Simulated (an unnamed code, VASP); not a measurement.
# GaAs in two plane-wave programs

One calculation is typed for both programs; each brings its own data sets and cutoff. How far apart do they land?

Main program and level: unnamed code; plane waves, with VASP 6.6.1 beside it; zone-centre phonons at LDA and relaxation of cell and atoms at RPBE.

### 1. The starting structure

It takes space group F-43m (No. 216, cubic). The conventional cell has a = 5.609 Å, b = 5.609 Å, c = 5.609 Å, α = 90.00°, β = 90.00°, γ = 90.00°. Nearest to As lie 4 Ga at 2.43 Å. Ga has 4 As at 2.43 Å nearest. Farther neighbours are not listed.

Structure file:

```cif
data_structure
_symmetry_space_group_name_H-M 'F-43m'
_symmetry_Int_Tables_number 216
_cell_length_a 5.6089
_cell_length_b 5.6089
_cell_length_c 5.6089
_cell_angle_alpha 90.000
_cell_angle_beta 90.000
_cell_angle_gamma 90.000
_cell_volume 176.46
loop_
_atom_site_label
_atom_site_type_symbol
_atom_site_symmetry_multiplicity
_atom_site_Wyckoff_symbol
_atom_site_fract_x
_atom_site_fract_y
_atom_site_fract_z
_atom_site_occupancy
As1 As 4 c 0.25000 0.25000 0.25000 1
Ga1 Ga 4 a 0.00000 0.00000 0.00000 1
```

### 2. VASP: zone-centre phonons, LDA

Second derivatives magnify differences that forces hide, and they need a tight electronic threshold.

Lines of VASP's logs that name or quote its potential files are left out.

Input file INCAR:

```
SYSTEM = GaAs
PREC = Accurate
ENCUT = 450
EDIFF = 1E-08
NELM = 100
ISMEAR = 0
SIGMA = 0.03
LREAL = .FALSE.
ALGO = Normal
GGA = CA
NBANDS = 15
LORBIT = 11
LWAVE = .FALSE.
LCHARG = .FALSE.
KPAR = 8
IBRION = 6
NFREE = 2
POTIM = 0.015
NSW = 1
ISIF = 2
```

Input file POSCAR:

```
GaAs
1.0
    0.0000000000      2.8044721310      2.8044721310
    2.8044721310      0.0000000000      2.8044721310
    2.8044721310      2.8044721310      0.0000000000
As Ga
1 1
Direct
    0.7500000000      0.7500000000      0.7500000000
    0.0000000000      0.0000000000      0.0000000000
```

Input file KPOINTS:

```
Automatic mesh
0
Gamma
10 10 10
0 0 0
```

The projector-augmented-wave data sets are As and Ga_d (LDA family, release 64).

Launch:

```
$ mpirun -np 8 vasp_std
```

Numbers of over 12 decimals in the logs are rounded to 6 here.

Output:

```text
[banner, memory and clock lines left out]
running    8 mpi-ranks, on    1 nodes
 distrk:  each k-point on    1 cores,    8 groups
 distr:  one band on    1 cores,    1 groups

 POSCAR found type information on POSCAR AsGa
 POSCAR found :  2 types and       2 ions
|                                                                             |
|           W    W    AA    RRRRR   N    N  II  N    N   GGGG   !!!           |
|           W    W   A  A   R    R  NN   N  II  NN   N  G    G  !!!           |
|           W    W  A    A  R    R  N N  N  II  N N  N  G       !!!           |
|           W WW W  AAAAAA  RRRRR   N  N N  II  N  N N  G  GGG   !            |
|           WW  WW  A    A  R   R   N   NN  II  N   NN  G    G                |
|           W    W  A    A  R    R  N    N  II  N    N   GGGG   !!!           |
|                                                                             |
|     For optimal performance we recommend to set                             |
|       NCORE = 2 up to number-of-cores-per-socket                            |
|     NCORE specifies how many cores store one orbital (NPAR=cpu/NCORE).      |
|     This setting can greatly improve the performance of VASP for DFT.       |
|     The default, NCORE=1 might be grossly inefficient on modern             |
|     multi-core architectures or massively parallel machines. Do your        |
|     Unfortunately you need to use the default for GW and RPA                |
|     calculations (for HF NCORE is supported but not extensively tested      |
|     yet).                                                                   |
|                                                                             |

 LDA part: xc-table for (Slater(with rela. corr.)+CA(PZ))
 , standard interpolation
 POSCAR, INCAR and KPOINTS ok, starting setup
 FFT: planning ... GRIDC
 FFT: planning ... GRID_SOFT
 FFT: planning ... GRID
 WAVECAR not read
 entering main loop
       N       E                     dE             d eps       ncg     rms          rms(c)
DAV:   1     0.774941680371E+02    0.77494E+02   -0.85250E+03  1448   0.153E+03
DAV:   2    -0.386135817266E+01   -0.81356E+02   -0.77611E+02  1606   0.296E+02
DAV:   3    -0.978406328668E+01   -0.59227E+01   -0.59000E+01  1697   0.664E+01
DAV:   4    -0.987328219910E+01   -0.89219E-01   -0.89204E-01  1698   0.908E+00
DAV:   5    -0.987469218889E+01   -0.14100E-02   -0.14100E-02  1774   0.103E+00    0.306E+00
DAV:   6    -0.968639621605E+01    0.18830E+00   -0.22984E-01  2192   0.881E+00    0.180E+00
DAV:   7    -0.964396471499E+01    0.42432E-01   -0.66912E-02  1984   0.201E+00    0.525E-01
DAV:   8    -0.964077552671E+01    0.31892E-02   -0.90719E-03  1788   0.110E+00    0.108E-01
DAV:   9    -0.964074628578E+01    0.29241E-04   -0.71251E-04  1719   0.338E-01    0.423E-02
DAV:  10    -0.964075118298E+01   -0.48972E-05   -0.40533E-05  2241   0.684E-02    0.222E-02
DAV:  11    -0.964075598882E+01   -0.48058E-05   -0.65108E-06  1564   0.397E-02    0.240E-03
DAV:  12    -0.964075588030E+01    0.10852E-06   -0.46223E-07  2103   0.961E-03    0.191E-03
DAV:  13    -0.964075588140E+01   -0.11064E-08   -0.66511E-08  1725   0.205E-03
   1 F= -.96407559E+01 E0= -.96407559E+01  d E =-.266545E-11
[...]
2 F= -.96396712E+01 E0= -.96396712E+01  d E =-.904752E-18
[...]
3 F= -.96396712E+01 E0= -.96396712E+01  d E =-.231364E-16
[...]
4 F= -.96396761E+01 E0= -.96396761E+01  d E =-.329552E-16
 Finite differences progress:
  Degree of freedom:   2/  2
  Displacement:        1/  2
  Total:               3/  4
 bond charge predicted
       N       E                     dE             d eps       ncg     rms          rms(c)
DAV:   1    -0.963650760809E+01    0.31685E-02   -0.21183E+00  5292   0.992E+00    0.723E-02
DAV:   2    -0.963963200597E+01   -0.31244E-02   -0.31596E-02  6681   0.141E+00    0.441E-02
DAV:   3    -0.963967721446E+01   -0.45208E-04   -0.84514E-04  7138   0.242E-01    0.152E-02
DAV:   4    -0.963967602948E+01    0.11850E-05   -0.19675E-05  6702   0.363E-02    0.392E-03
DAV:   5    -0.963967606246E+01   -0.32978E-07   -0.10231E-06  5885   0.885E-03    0.924E-04
DAV:   6    -0.963967606626E+01   -0.37953E-08   -0.70264E-08  6761   0.209E-03
   5 F= -.96396761E+01 E0= -.96396761E+01  d E =-.342971E-16
 Finite differences progress:
  Degree of freedom:   2/  2
  Displacement:        2/  2
  Total:               4/  4
```

OUTCAR, selected parts (step 2):

```text
ion  position               nearest neighbor table
   1  0.750  0.750  0.750-   2 2.43   2 2.43   2 2.43   2 2.43
   2  0.000  0.000  0.000-   1 2.43   1 2.43   1 2.43   1 2.43

  LATTYP: Found a face centered cubic cell.
 ALAT       =     5.6089442620

 Subroutine GETGRP returns: Found 24 space group operations
 (whereof 24 operations were pure point group operations)

The static configuration has the point symmetry T_d .

 Found     47 irreducible k-points:

   k-points           NKPTS =     47   k-points in BZ     NKDIM =     47   number of bands    NBANDS=     15

   dimension x,y,z NGX =    28 NGY =   28 NGZ =   28
   dimension x,y,z NGXF=    56 NGYF=   56 NGZF=   56

   ENCUT  =  450.0 eV  33.07 Ry    5.75 a.u.   6.86  6.86  6.86*2*pi/ulx,y,z

   NELECT =      18.0000    total number of electrons

 k-points in reciprocal lattice and weights: Automatic mesh
   0.00000000  0.00000000  0.00000000       0.001
   0.10000000  0.00000000  0.00000000       0.008
   0.20000000  0.00000000  0.00000000       0.008
   0.30000000  0.00000000  0.00000000       0.008
   0.40000000  0.00000000  0.00000000       0.008
   0.50000000  0.00000000  0.00000000       0.004
   0.10000000  0.10000000  0.00000000       0.006
   0.20000000  0.10000000  0.00000000       0.024
   0.30000000  0.10000000  0.00000000       0.024
[...]
-0.30000000  0.40000000  0.20000000       0.024
  -0.30000000  0.50000000  0.20000000       0.012

 average (electrostatic) potential at core
       1 -53.5789       2 -67.3242

 E-fermi :   4.2330

 k-point     1 :       0.0000    0.0000    0.0000
  band No.  band energies     occupation
    ...
      5     -10.8587      2.00000
      6      -8.9069      2.00000
      7       3.9833      2.00000
      8       4.0313      2.00000
      9       4.0773      2.00000
     10       4.5432      0.00000
     11       7.6791      0.00000
     12       7.7102      0.00000
     13       7.7435      0.00000
     14      11.4513      0.00000
    ...

 k-point     2 :       0.1000    0.0000    0.0000
  band No.  band energies     occupation
    ...
      5     -10.8589      2.00000
      6      -8.7853      2.00000
      7       2.4592      2.00000
      8       3.8469      2.00000
      9       3.9078      2.00000
     10       5.5100      0.00000
     11       7.9243      0.00000
     12       7.9545      0.00000
     13       7.9940      0.00000
     14      12.1269      0.00000
    ...

 k-point     3 :       0.2000    0.0000    0.0000
  band No.  band energies     occupation
    ...
      5     -10.8588      2.00000
      6      -8.4353      2.00000
      7       0.6295      2.00000
      8       3.4861      2.00000
      9       3.5471      2.00000
     10       5.5910      0.00000
     11       8.3952      0.00000
     12       8.4596      0.00000
     13       9.1663      0.00000
     14      12.9615      0.00000
    ...

  Total        0.0015355      0.0040990      0.0040990      0.0000000      0.1150445      0.0000000
  in kB        0.0557679      0.1488703      0.1488703      0.0000000      4.1782366      0.0000000
  external PRESSURE =       0.1178362 kB  Pullay stress =       0.0000000 kB

  energy-cutoff  :      450.00
  volume of cell :       44.11
      direct lattice vectors                 reciprocal lattice vectors
     0.000000000  2.804472131  2.804472131    -0.178286671  0.178286671  0.178286671
     2.804472131  0.000000000  2.804472131     0.178286671 -0.178286671  0.178286671
     2.804472131  2.804472131  0.000000000     0.178286671  0.178286671 -0.178286671

 POSITION                                       TOTAL-FORCE (eV/Angst)
 -----------------------------------------------------------------------------------
      4.20671      4.20671      4.20671        -0.144361      0.000000      0.000000
     -0.01500      0.00000      0.00000         0.144361      0.000000      0.000000
 -----------------------------------------------------------------------------------
    total drift:                               -0.000729     -0.000001     -0.000001

  FREE ENERGIE OF THE ION-ELECTRON SYSTEM (eV)
  ---------------------------------------------------
  free  energy   TOTEN  =        -9.6396760663 eV

  energy  without entropy=       -9.6396760663  energy(sigma->0) =       -9.63967607

 Eigenvectors and eigenvalues of the dynamical matrix
 ----------------------------------------------------

   1 f  =    8.074370 THz    50.732761 2PiTHz  269.331984 cm-1    33.392895 meV
             X         Y         Z           dx          dy          dz
      4.206708  4.206708  4.206708     0.000000    0.694698    0.000000
      0.000000  0.000000  0.000000     0.000000   -0.719301    0.000000

   2 f  =    8.074370 THz    50.732761 2PiTHz  269.331984 cm-1    33.392895 meV
             X         Y         Z           dx          dy          dz
      4.206708  4.206708  4.206708    -0.694698    0.000000    0.000000
      0.000000  0.000000  0.000000     0.719301    0.000000    0.000000

   3 f  =    8.074370 THz    50.732761 2PiTHz  269.331984 cm-1    33.392895 meV
             X         Y         Z           dx          dy          dz
      4.206708  4.206708  4.206708     0.000000    0.000000   -0.694698
      0.000000  0.000000  0.000000     0.000000    0.000000    0.719301

   4 f/i=    0.004663 THz     0.029298 2PiTHz    0.155538 cm-1     0.019284 meV
             X         Y         Z           dx          dy          dz
      4.206708  4.206708  4.206708     0.719301    0.000000    0.000000
      0.000000  0.000000  0.000000     0.694698    0.000000    0.000000

   5 f/i=    0.004663 THz     0.029298 2PiTHz    0.155538 cm-1     0.019284 meV
             X         Y         Z           dx          dy          dz
      4.206708  4.206708  4.206708     0.000000   -0.719301    0.000000
      0.000000  0.000000  0.000000     0.000000   -0.694698    0.000000

   6 f/i=    0.004663 THz     0.029298 2PiTHz    0.155538 cm-1     0.019284 meV
             X         Y         Z           dx          dy          dz
      4.206708  4.206708  4.206708     0.000000    0.000000    0.719301
      0.000000  0.000000  0.000000     0.000000    0.000000    0.694698

 ELASTIC MODULI CONTR FROM IONIC RELAXATION (kBar)
 Direction    XX          YY          ZZ          XY          YZ          ZX
 --------------------------------------------------------------------------------
 XX          -0.0000      0.0000      0.0000      0.0000     -0.0000      0.0000
 YY           0.0000     -0.0000     -0.0000      0.0000      0.0000     -0.0000
 ZZ           0.0000     -0.0000     -0.0000     -0.0000      0.0000      0.0000
 XY           0.0000      0.0000     -0.0000   -221.3469      0.0000      0.0000
 YZ          -0.0000      0.0000      0.0000      0.0000   -221.3469      0.0000
 ZX           0.0000     -0.0000      0.0000      0.0000      0.0000   -221.3469
 --------------------------------------------------------------------------------

 total charge
# of ion       s       p       d       tot
------------------------------------------
    1        1.216   1.612   0.033   2.860
    2        0.895   0.829   9.997  11.722
--------------------------------------------------
tot          2.111   2.441  10.030  14.582

[... 3 further parts left out ...]
```

CONTCAR:

```
GaAs
   1.00000000000000
     0.0000000000000000    2.8044721309999998    2.8044721309999998
     2.8044721309999998    0.0000000000000000    2.8044721309999998
     2.8044721309999998    2.8044721309999998    0.0000000000000000
  As              Ga
     1     1
Direct
     0.7500000000000000    0.7500000000000000    0.7500000000000000
     0.0026743000642070   -0.0026743000642070   -0.0026743000642070
```

The last energy, forces, stress and levels in OUTCAR belong to the last displaced cell, not to the cell of POSCAR.

### 3. The unnamed code: zone-centre phonons, LDA

The unnamed code runs on its default PAW (the set named soft_2) files.

The same cell, functional (in two slightly different forms), mesh and smearing now go to the unnamed code, which takes its cutoff from its data sets.

Input file input.yaml:

```yaml
crystal:
  lattice:
    - [0.0, 2.804472131, 2.804472131]
    - [2.804472131, 0.0, 2.804472131]
    - [2.804472131, 2.804472131, 0.0]
  atoms:
    - { symbol: As, position: [0.75, 0.75, 0.75] }
    - { symbol: Ga, position: [0.0, 0.0, 0.0] }
hamiltonian:
  xc: lda
  pseudopotentials: { kind: paw }
kpoints:
  mp_grid: { grid: [10, 10, 10] }
scf:
  occupations: { method: gaussian, width: 0.03 }
phonons:
  method: dfpt
  qpoints: [[0, 0, 0]]
```

Launch:

```
$ dft run input.yaml --threads 4 --pin off --max-ram 9216MiB --backend cpu --events-out ev --progress --plain --runs-dir out
```

Output:

```text
zone centre: on kpoints.mp_grid the ground state, and the responses unless they are solved on pairs of k-points, stand on 102 of the mesh's 1000 k-points, reduced under 8 symmetry operations, with k and −k counted as one. Each operation leaves every solved displacement unchanged or reverses it
Engine: dft, aarch64-unknown-linux-gnu
Pseudopotentials: kind: paw
Pseudopotential: As, paw, valence charge 15, recommended cutoff 420 eV (normal), As.paw
Pseudopotential: Ga, paw, valence charge 13, recommended cutoff 420 eV (normal), Ga.paw
Functional definition: SPW92
  exchange = slater_x
  correlation = pw_c
Crystal: 2 atoms, lattice volume = 44.115 Å³
Basis set: ecut = 420 eV, 869 PW (Γ), exchange–correlation on 54×54×54 points (8 copies of the dense FFT grid, shifted against one another)
Bands: 18, of which v1, the nominal top of the filled ones, is band 14 counted from 1 (13 counted from 0)
Symmetry: 24 space group operations
k-points: 102 of 1000 (irreducible under 8 space group operations, time reversal used)
Non-local potential: As, projectors of the file, l = 0: 2, l = 1: 2, l = 2: 3, l = 3: 1
Non-local potential: Ga, projectors of the file, l = 0: 2, l = 1: 2, l = 2: 3, l = 3: 1
PAW form: soft (Blöchl's): semilocal exchange-correlation on the pseudo side does not see the compensation charge
PAW frozen core: As, regenerated for the run's functional, and the local potential with it (the file was generated under x = pbe(κ = 0.804, μ = 0.219515), c = pbe(β = 0.066725))
PAW frozen core: Ga, regenerated for the run's functional, and the local potential with it (the file was generated under x = pbe(κ = 0.804, μ = 0.219515), c = pbe(β = 0.066725))
PAW one-centre angular grid: As, 590 points (default); XC on 64 Gauss nodes
PAW one-centre angular grid: Ga, 590 points (default); XC on 64 Gauss nodes
Initial density: superposition of atomic densities (neutral atoms: chi_scale 0, normalization atom), corrected by the library's trained network
Initial wavefunctions: pseudopotential atomic-orbital guess
Functional: x = slater, c = lda
SCF iter   1: F=—  HF=-8481.299497 eV  |F-HF|=—  |Δ(HF+E_count)|=         —  Δρ=5.18e-3  dr2=7.64e-3  ethr=1.77e-3  ⟨swp⟩=6.0  Hψ=8700  notcnv=0
preconditioner: auto → none  [insulator: Δε(μ)=0.437 eV  Ē_g=15.582 eV  σ=0.030 eV  W_gap=1.00  n_scr=14 (ndim 8)  ℏωp=23.7 eV  f_vac=0.080  D(μ)=0.00/eV (n_scr^D=0)  ε∞_Penn≈3.3]
SCF iter   2: F=—  HF=-8481.296581 eV  |F-HF|=—  |Δ(HF+E_count)|=   2.92e-3  Δρ=2.55e-3  dr2=1.07e-3  ethr=2.73e-5  ⟨swp⟩=2.5  Hψ=3956  notcnv=0
SCF iter   3: F=—  HF=-8481.296514 eV  |F-HF|=—  |Δ(HF+E_count)|=   6.73e-5  Δρ=7.03e-4  dr2=1.87e-4  ethr=3.81e-6  ⟨swp⟩=2.0  Hψ=2703  notcnv=0
SCF iter   4: F=—  HF=-8481.296436 eV  |F-HF|=—  |Δ(HF+E_count)|=   7.73e-5  Δρ=2.64e-4  dr2=1.32e-5  ethr=6.68e-7  ⟨swp⟩=2.0  Hψ=2750  notcnv=0
SCF iter   5: F=—  HF=-8481.296436 eV  |F-HF|=—  |Δ(HF+E_count)|=   2.18e-7  Δρ=1.51e-5  dr2=9.42e-8  ethr=4.73e-8  ⟨swp⟩=2.0  Hψ=2388  notcnv=0
SCF iter   6: F=—  HF=-8481.296434 eV  |F-HF|=—  |Δ(HF+E_count)|=   2.00e-6  Δρ=4.38e-6  dr2=4.36e-9  ethr=3.36e-10  ⟨swp⟩=2.0  Hψ=2789  notcnv=0
SCF iter   7: F=—  HF=-8481.296434 eV  |F-HF|=—  |Δ(HF+E_count)|=   1.26e-9  Δρ=5.72e-7  dr2=8.11e-11  ethr=1.56e-11  ⟨swp⟩=2.8  Hψ=3723  notcnv=0
SCF iter   8: F=—  HF=-8481.296434 eV  |F-HF|=—  |Δ(HF+E_count)|=  1.27e-11  Δρ=1.02e-7  dr2=3.47e-12  ethr=1.00e-12  ⟨swp⟩=5.6  Hψ=8387  notcnv=0
SCF iter   9: F=-8481.296434 eV  HF=-8481.296434 eV  |F-HF|=3.64e-12  |Δ(HF+E_count)|=  7.28e-12  Δρ=4.96e-8  dr2=5.00e-13  ethr=1.00e-12  ⟨swp⟩=5.0  Hψ=7822  notcnv=0
SCF 1 converged in 9 iterations: F = -8481.296434 eV  dr2 = 5.00e-13
  greatest PAW one-centre occupation: 0.999 electrons in one spin orbital (limit 2), on the As atom at site 0 (counted from 0), in its partial waves of l = 2
DFPT response loops at Γ: preconditioner auto → none (the input reference at scf.mixing.eps_inf says where Resta's filter doesn't serve); β = 0.50; Broyden in place of MSR1
SCF converged after 9 iterations
Free energy (F): -8481.296434 eV
Harris-Foulkes:  -8481.296434 eV  (|F-HF|=3.64e-12)
Internal energy: -8481.296434 eV  (E = F + TS)
E sigma→0 (E₀):  -8481.296434 eV
Fermi energy:    8.429781 eV
--- Per-component energies (eV) ---
  E_band       = -316.012042
  E_kinetic    = 220.854801
  E_local      = -3892.126072  (includes V_loc(G=0)·N_el)
  E_nonlocal   = -238.583602
  E_hartree    = 1959.950301
  E_xc         = -148.277488
  E_vxc        = -138.849630  (∫ρ·V_xc dr)
  E_paw        = -3666.656096  (= ΣΔE_a)
  E_vpaw       = -187.208086  (= ΣTr[D̂ρ^β])
  E_aug_tail   = -0.000103  (compensation charges beyond the density's cutoff)
  E_ewald      = -2720.261884
  E_core_change = 3.803710  (= ΣΔE_core)
  E_smearing   = -0.000000  (= −TS)
  E_closure    = 0.000000  (closes the sum)
  Σ components = -8481.296434   (vs F -8481.296434, Δ=0.00e0)
--- Band table (eV; the first three rows and the last of 102) ---
  k-point 0: bands = [... 10 lower, -4.7589, 8.1970, 8.1970, 8.1970, 8.6604, 11.8912, 11.8912, 11.8912]
  k-point 1: bands = [... 10 lower, -4.6375, 6.6347, 8.0310, 8.0310, 9.6435, 12.1344, 12.1344, 12.1420]
  k-point 2: bands = [... 10 lower, -4.2887, 4.8102, 7.6755, 7.6755, 9.7205, 12.6052, 12.6052, 13.3304]
  k-point 101: bands = [... 10 lower, -2.1052, 1.3876, 4.6036, 4.7751, 12.0336, 12.2184, 14.4842, 14.8636]
--- Phonons (Γ-DFPT): 2 representative perturbations + reference, on 102 of 1000 k-points (Σ response iterations 6) ---
  k mesh reduced under 8 symmetry operations, with k and −k counted as one. Each operation leaves every solved displacement unchanged or reverses it
  ASR residual: 2.439e-5 → 0.000e0 eV/Å²; symmetrization residual: 1.230e-6 eV/Å²
  ASR residual per site (eV/Å²): 2.44e-5 1.03e-5
  Γ frequencies (cm⁻¹): 0.00 0.00 0.00 267.77 267.77 267.77
  non-analytic LO–TO correction: not included (Born effective charges unavailable; polar crystals: no LO–TO splitting at Γ)
--- Phonons (arbitrary-q DFPT): 1 explicit q-point ---
  q = [0, 0, 0] (of the zone-centre solve; hermiticity 2.58e-7, symmetrization 3.19e-13): -0.00 -0.00 0.00 267.77 267.77 267.77
  sum rule: each row above includes the acoustic sum rule's correction from the zone centre's row sums; it moved no ω² by more than (0.30 cm⁻¹)²
```

It took 9.2 s on 4 threads of Arm Neoverse V1, shared host; peak memory 0.56 GiB; 34 s of CPU time.

Reading the cycles: dr2 is the Hartree energy of the density residual (eV), the measure of convergence; HF is the Harris–Foulkes estimate of the energy, which meets the free energy F at convergence.

### 4. Side by side

Known differences besides the PAW data sets themselves: the two LDA forms differ slightly; the data sets hold 28 valence electrons in the unnamed code (default PAW (the set named soft_2) files) and 18 in VASP; the cutoff is 420 eV in the unnamed code and 450 eV in VASP; the unnamed code makes its cores anew for this functional, VASP keeps those of its LDA data sets; VASP uses finite displacements, the unnamed code perturbation theory. Total energies have different zeros and are not compared.

The two programs side by side:

```
          quantity  unnamed  VASP  difference
mode 4 to 6 (cm⁻¹)   267.8  269.3     -0.58 %
```

(Continued in part 2 of 2.)

[Lines on the potential files, build, host, timing and source positions are cut from VASP's logs without a mark.]

[Logs are printed without paths, hosts, clocks, repeated set-up lines and the standing remarks that a program may print on its own settings, such as how far it seeks lower states.]

[Hosts, paths, dates, database ids (printed as entryN), source tags and the programs' standing remarks are cut or masked in the printed files.]
